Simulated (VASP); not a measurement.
# BaTiO3 (Pm-3m) in VASP: vibrations by perturbation theory with PBEsol

Aim: the vibrations by perturbation theory of BaTiO3 with PBEsol.

Program: VASP 6.6.1. These are calculated values, not measurements. Logs are shortened: lines on timing, memory, paths and dates and some standing lists are left out, and cuts for length are marked.

## (1) The cell of the first run

It takes space group Pm-3m (No. 221, cubic). Conventional cell: a = 3.970 Å, b = 3.970 Å, c = 3.970 Å, α = 90.00°, β = 90.00°, γ = 90.00°. Within 3.7 Å of Ba (site symmetry m-3m) lie 12 O at 2.81 Å and 8 Ti at 3.44 Å. Within 2.6 Å of Ti (site symmetry m-3m) lie 6 O at 1.98 Å. O (site symmetry 4/mmm) has 2 Ti at 1.98 Å within 2.6 Å.

## (2) Vibrations by perturbation theory, PBEsol

The input, INCAR:

```
SYSTEM = BaTiO3
ALGO     = Normal         ! electronic algorithm
EDIFF    = 1E-8           ! SCF threshold, eV
ENCUT    = 520            ! plane-wave cutoff, eV
GGA      = PS             ! functional
IBRION   = 8              ! ionic algorithm
ISIF     = 2              ! what is computed and relaxed
ISMEAR   = 0              ! smearing method
LASPH    = .TRUE.         ! aspherical terms in the spheres
LCHARG   = .FALSE.        ! write CHGCAR
LEPSILON = .TRUE.         ! dielectric tensor by DFPT
LREAL    = .FALSE.        ! projectors in reciprocal space
LWAVE    = .FALSE.        ! write WAVECAR
NBANDS   = 28             ! bands
NELM     = 100            ! most SCF steps
NSW      = 1              ! ionic steps
PREC     = Accurate       ! precision mode
SIGMA    = 0.01           ! smearing width, eV
```

The input, KPOINTS:

```
k-points
0
G
  6 6 6
  0 0 0
```

The input, POSCAR:

```
BaTiO3
1.0
    3.9698861529      0.0000000000      0.0000000000
    0.0000000000      3.9698861529      0.0000000000
    0.0000000000      0.0000000000      3.9698861529
Ba Ti O
1 1 3
Direct
    0.5000000000      0.5000000000      0.5000000000
    0.0000000000      0.0000000000      0.0000000000
    0.5000000000      0.0000000000      0.0000000000
    0.0000000000      0.5000000000      0.0000000000
    0.0000000000      0.0000000000      0.5000000000
```

Potentials or basis: VASP PAW PBE potentials, release 64 (Ba_sv, Ti_sv, O).

Started as:

```bash
cat potpaw_PBE.64/Ba_sv/POTCAR potpaw_PBE.64/Ti_sv/POTCAR potpaw_PBE.64/O/POTCAR > POTCAR
mpirun -np 1 vasp_std > vasp.out
```

OUTCAR:

```text
SYSTEM = BaTiO3
   EDIFF = 1E-8
   ENCUT = 520
   GGA = PS
   IBRION = 8
   ISIF = 2
   ISMEAR = 0
   LASPH = .TRUE.
   LEPSILON = .TRUE.
   LREAL = .FALSE.
   NELM = 100
   NSW = 1
   PREC = Accurate

 ion  position               nearest neighbor table
   1  0.500  0.500  0.500-   3 2.81   4 2.81   5 2.81   3 2.81   4 2.81   3 2.81   5 2.81   3 2.81
                             4 2.81   5 2.81   4 2.81   5 2.81   2 3.44   2 3.44   2 3.44   2 3.44
   2  0.000  0.000  0.000-   3 1.98   4 1.98   5 1.98   5 1.98   4 1.98   3 1.98   1 3.44   1 3.44
                             1 3.44   1 3.44   1 3.44   1 3.44   1 3.44   1 3.44
   3  0.500  0.000  0.000-   2 1.98   2 1.98   1 2.81   1 2.81   1 2.81   1 2.81
   4  0.000  0.500  0.000-   2 1.98   2 1.98   1 2.81   1 2.81   1 2.81   1 2.81
   5  0.000  0.000  0.500-   2 1.98   2 1.98   1 2.81   1 2.81   1 2.81   1 2.81

  LATTYP: Found a simple cubic cell.
 ALAT       =     3.9698861529

  Lattice vectors:

 A1 = (   3.9698861529,   0.0000000000,   0.0000000000)
 A2 = (   0.0000000000,   3.9698861529,   0.0000000000)
 A3 = (   0.0000000000,   0.0000000000,   3.9698861529)

Analysis of symmetry for initial positions (statically):
=====================================================================
 Subroutine PRICEL returns:
 Original cell was already a primitive cell.

 Routine SETGRP: Setting up the symmetry group for a
 simple cubic supercell.

 Subroutine GETGRP returns: Found 48 space group operations
[... 9 lines left out ...]

 Routine SETGRP: Setting up the symmetry group for a
 simple cubic supercell.

 Subroutine GETGRP returns: Found 48 space group operations
[... 11 lines left out ...]
                                     Primitive cell

  volume of cell :      62.5654

  direct lattice vectors                    reciprocal lattice vectors
     3.969886153  0.000000000  0.000000000     0.251896392  0.000000000  0.000000000
     0.000000000  3.969886153  0.000000000     0.000000000  0.251896392  0.000000000
     0.000000000  0.000000000  3.969886153     0.000000000  0.000000000  0.251896392

  length of vectors
     3.969886153  3.969886153  3.969886153     0.251896392  0.251896392  0.251896392

  position of ions in fractional coordinates (direct lattice)
     0.500000000  0.500000000  0.500000000
     0.000000000  0.000000000  0.000000000
     0.500000000  0.000000000  0.000000000
     0.000000000  0.500000000  0.000000000
     0.000000000  0.000000000  0.500000000

  ion indices of the primitive-cell ions
   primitive index   ion index
                 1           1
                 2           2
                 3           3
                 4           4
                 5           5

----------------------------------------------------------------------------------------

 KPOINTS: k-points

Automatic generation of k-mesh.
[... 811 lines left out ...]
  free energy    TOTEN  =        -0.36814640 eV

  energy without entropy =       -0.36814640

------------------------ aborting loop because EDIFF is reached ----------------------------------------

 INTERNAL STRAIN TENSOR  FOR ION    3  DIRECTION 2   (eV/Angst):
 -----------------------------------------------------------------------------
    -0.02110  0.00000  0.00000
     0.00000  0.02452  0.00000
     0.00000  0.00000 -0.00550

 MACROSCOPIC STATIC DIELECTRIC TENSOR (including local field effects in DFT)
 ------------------------------------------------------
           6.848757     0.000000     0.000000
           0.000000     6.848757     0.000000
           0.000000     0.000000     6.848757
 ------------------------------------------------------

 PIEZOELECTRIC TENSOR (including local field effects)  for field in x, y, z        (e  Angst)
          XX          YY          ZZ          XY          YZ          ZX
  --------------------------------------------------------------------------------
  x     0.00000     0.00000     0.00000     0.00000     0.00000     0.00000
  y     0.00000     0.00000     0.00000     0.00000     0.00000     0.00000
  z     0.00000     0.00000     0.00000     0.00000     0.00000     0.00000

 PIEZOELECTRIC TENSOR (including local field effects)  for field in x, y, z        (C/m^2)
          XX          YY          ZZ          XY          YZ          ZX
  --------------------------------------------------------------------------------
  x     0.00000     0.00000     0.00000     0.00000     0.00000     0.00000
  y     0.00000     0.00000     0.00000     0.00000     0.00000     0.00000
  z     0.00000     0.00000     0.00000     0.00000     0.00000     0.00000

 BORN EFFECTIVE CHARGES (including local field effects) (in |e|, cummulative output)
 ---------------------------------------------------------------------------------
 ion    1
    1     2.76204    -0.00000    -0.00000
    2     0.00000     2.76204    -0.00000
    3     0.00000     0.00000     2.76204
 ion    2
    1     7.45335    -0.00000     0.00000
    2     0.00000     7.45335     0.00000
    3    -0.00000    -0.00000     7.45335
 ion    3
    1    -5.89068    -0.00000    -0.00000
    2     0.00000    -2.16235    -0.00000
    3     0.00000     0.00000    -2.16235
 ion    4
    1    -2.16235    -0.00000    -0.00000
    2    -0.00000    -5.89068     0.00000
    3    -0.00000     0.00000    -2.16235
 ion    5
    1    -2.16235    -0.00000     0.00000
    2    -0.00000    -2.16235     0.00000
    3     0.00000     0.00000    -5.89068

 INTERNAL STRAIN TENSOR FOR ION    5 for displacements in x,y,z  (eV/Angst):
          X           Y           Z          XY          YZ          ZX
  --------------------------------------------------------------------------------
  x     0.00000     0.00000     0.00000     0.00000     0.00000     0.00000
  y     0.00000     0.00000     0.00000     0.00000     0.00000     0.00000
  z     0.00000     0.00000     0.00000     0.00000     0.00000     0.00000

 SECOND DERIVATIVES (NOT SYMMETRIZED)
 ------------------------------------
               1X          1Y          1Z          2X          2Y          2Z          3X          3Y          3Z          4X          4Y          4Z          5X          5Y          5Z
  1X    -6.931025   -0.000000    0.000000    3.595430    0.000000   -0.000000    1.259724   -0.000000   -0.000000    1.037936   -0.000000   -0.000000    1.037936   -0.000000   -0.000000
  1Y    -0.000000   -6.931025    0.000000    0.000000    3.595430    0.000000    0.000000    1.037936    0.000000   -0.000000    1.259724    0.000000    0.000000    1.037936    0.000000
  1Z     0.000000    0.000000   -6.931025   -0.000000   -0.000000    3.595430    0.000000    0.000000    1.037936    0.000000    0.000000    1.037936   -0.000000   -0.000000    1.259724
  2X     3.593847   -0.000000    0.000000   -0.045465   -0.000000   -0.000000   -4.415887   -0.000000   -0.000000    0.433753    0.000000    0.000000    0.433753    0.000000    0.000000
  2Y    -0.000000    3.593847   -0.000000   -0.000000   -0.045465    0.000000    0.000000    0.433753    0.000000   -0.000000   -4.415887    0.000000    0.000000    0.433753    0.000000
  2Z    -0.000000   -0.000000    3.593847    0.000000    0.000000   -0.045465    0.000000   -0.000000    0.433753   -0.000000    0.000000    0.433753   -0.000000   -0.000000   -4.415887
  3X     1.253598   -0.000000   -0.000000   -4.397371   -0.000000   -0.000000   -6.163827    0.000000   -0.000000    4.653800   -0.000000   -0.000000    4.653800    0.000000    0.000000
  3Y     0.000000    1.036557    0.000000    0.000000    0.403763    0.000000    0.000000   -5.481709    0.000000    0.000000    4.654815    0.000000    0.000000   -0.613426    0.000000
  3Z     0.000000    0.000000    1.036557    0.000000    0.000000    0.403763    0.000000    0.000000   -5.481709    0.000000    0.000000   -0.613426    0.000000    0.000000    4.654815
  4X     1.036557    0.000000    0.000000    0.403763    0.000000    0.000000    4.654815    0.000000    0.000000   -5.481709    0.000000    0.000000   -0.613426    0.000000    0.000000
  4Y    -0.000000    1.253598   -0.000000   -0.000000   -4.397371   -0.000000   -0.000000    4.653800    0.000000    0.000000   -6.163827    0.000000    0.000000    4.653800   -0.000000
  4Z     0.000000    0.000000    1.036557    0.000000    0.000000    0.403763    0.000000    0.000000   -0.613426    0.000000    0.000000   -5.481709    0.000000    0.000000    4.654815
  5X     1.036557    0.000000    0.000000    0.403763    0.000000    0.000000    4.654815    0.000000    0.000000   -0.613426    0.000000    0.000000   -5.481709    0.000000    0.000000
  5Y     0.000000    1.036557    0.000000    0.000000    0.403763    0.000000    0.000000   -0.613426    0.000000    0.000000    4.654815    0.000000    0.000000   -5.481709    0.000000
  5Z    -0.000000   -0.000000    1.253598   -0.000000   -0.000000   -4.397371   -0.000000    0.000000    4.653800    0.000000   -0.000000    4.653800   -0.000000   -0.000000   -6.163827

 Eigenvectors and eigenvalues of the dynamical matrix
 ----------------------------------------------------

   1 f  =   14.112564 THz    88.671855 2PiTHz  470.744464 cm-1    58.364849 meV
             X         Y         Z           dx          dy          dz
      1.984943  1.984943  1.984943    -0.000525    0.006161   -0.000000
      0.000000  0.000000  0.000000     0.013395   -0.157180   -0.000000
      1.984943  0.000000  0.000000     0.060540    0.481350    0.000000
      0.000000  1.984943  0.000000    -0.041021   -0.710387    0.000000
      0.000000  0.000000  1.984943    -0.041021    0.481350   -0.000000
[... 105 lines left out ...]
  15 f/i=    5.413584 THz    34.014553 2PiTHz  180.577731 cm-1    22.388775 meV
             X         Y         Z           dx          dy          dz
      1.984943  1.984943  1.984943    -0.002310   -0.004877   -0.000072
      0.000000  0.000000  0.000000    -0.292875   -0.618333   -0.009114
      1.984943  0.000000  0.000000     0.247287    0.284328    0.004191
      0.000000  1.984943  0.000000     0.134673    0.522085    0.004191
      0.000000  0.000000  1.984943     0.134673    0.284328    0.007695

--------------------------------------------------------------------------------------------------------

 MACROSCOPIC STATIC DIELECTRIC TENSOR IONIC CONTRIBUTION
 ------------------------------------------------------
           0.494948     0.000000    -0.000000
           0.000000     0.494948     0.000000
          -0.000000     0.000000     0.494948
 ------------------------------------------------------

 ELASTIC MODULI CONTR FROM IONIC RELAXATION (kBar)
 Direction    XX          YY          ZZ          XY          YZ          ZX
 --------------------------------------------------------------------------------
 XX           0.0000      0.0000      0.0000      0.0000      0.0000      0.0000
 YY           0.0000      0.0000      0.0000      0.0000      0.0000      0.0000
 ZZ           0.0000      0.0000      0.0000      0.0000      0.0000      0.0000
 XY           0.0000      0.0000      0.0000      0.0000      0.0000      0.0000
 YZ           0.0000      0.0000      0.0000      0.0000      0.0000      0.0000
 ZX           0.0000      0.0000      0.0000      0.0000      0.0000      0.0000
 --------------------------------------------------------------------------------

 PIEZOELECTRIC TENSOR IONIC CONTR  for field in x, y, z        (C/m^2)
          XX          YY          ZZ          XY          YZ          ZX
  --------------------------------------------------------------------------------
  x     0.00000     0.00000     0.00000     0.00000     0.00000     0.00000
  y     0.00000     0.00000     0.00000     0.00000     0.00000     0.00000
  z     0.00000     0.00000     0.00000     0.00000     0.00000     0.00000
```

Run time: 29 min. Hardware: 1 thread of Intel Xeon Platinum 8259CL at 2.50GHz (Skylake/Cascade Lake), shared host; peak memory 0.51 GiB.

Results:

| Quantity | Value |
| --- | --- |
| Electronic dielectric tensor (diagonal) | 6.85 |
| Born charges (mean of the diagonal) | Ba +2.76; Ti +7.45; O -3.41 e |
| Highest phonon frequency at Γ, LO-TO splitting left out | 471 cm⁻¹ |
| Most unstable mode | 181i cm⁻¹ |

Phonon frequencies in cm⁻¹ (negative: imaginary):
| q point | frequencies |
| --- | --- |
| (0.000, 0.000, 0.000) | -181 -181 -181 0 0 0 183 183 183 288 288 288 471 471 471 |

Electronic dielectric tensor:
```
6.85 0.00 0.00
0.00 6.85 0.00
0.00 0.00 6.85
```

Born effective charge tensors (e):
atom 1, Ba
```
2.76 0.00 0.00
0.00 2.76 0.00
0.00 0.00 2.76
```
atom 2, Ti
```
7.45 0.00 0.00
0.00 7.45 0.00
0.00 0.00 7.45
```
atom 3, O
```
-5.89  0.00  0.00
 0.00 -2.16  0.00
 0.00  0.00 -2.16
```
atom 4, O
```
-2.16  0.00  0.00
 0.00 -5.89  0.00
 0.00  0.00 -2.16
```
atom 5, O
```
-2.16  0.00  0.00
 0.00 -2.16  0.00
 0.00  0.00 -5.89
```

Caveat: the cell wasn't relaxed at this level first, which shifts response properties; some modes are imaginary; spin-orbit coupling is left out, which moves the levels of the heavy elements.
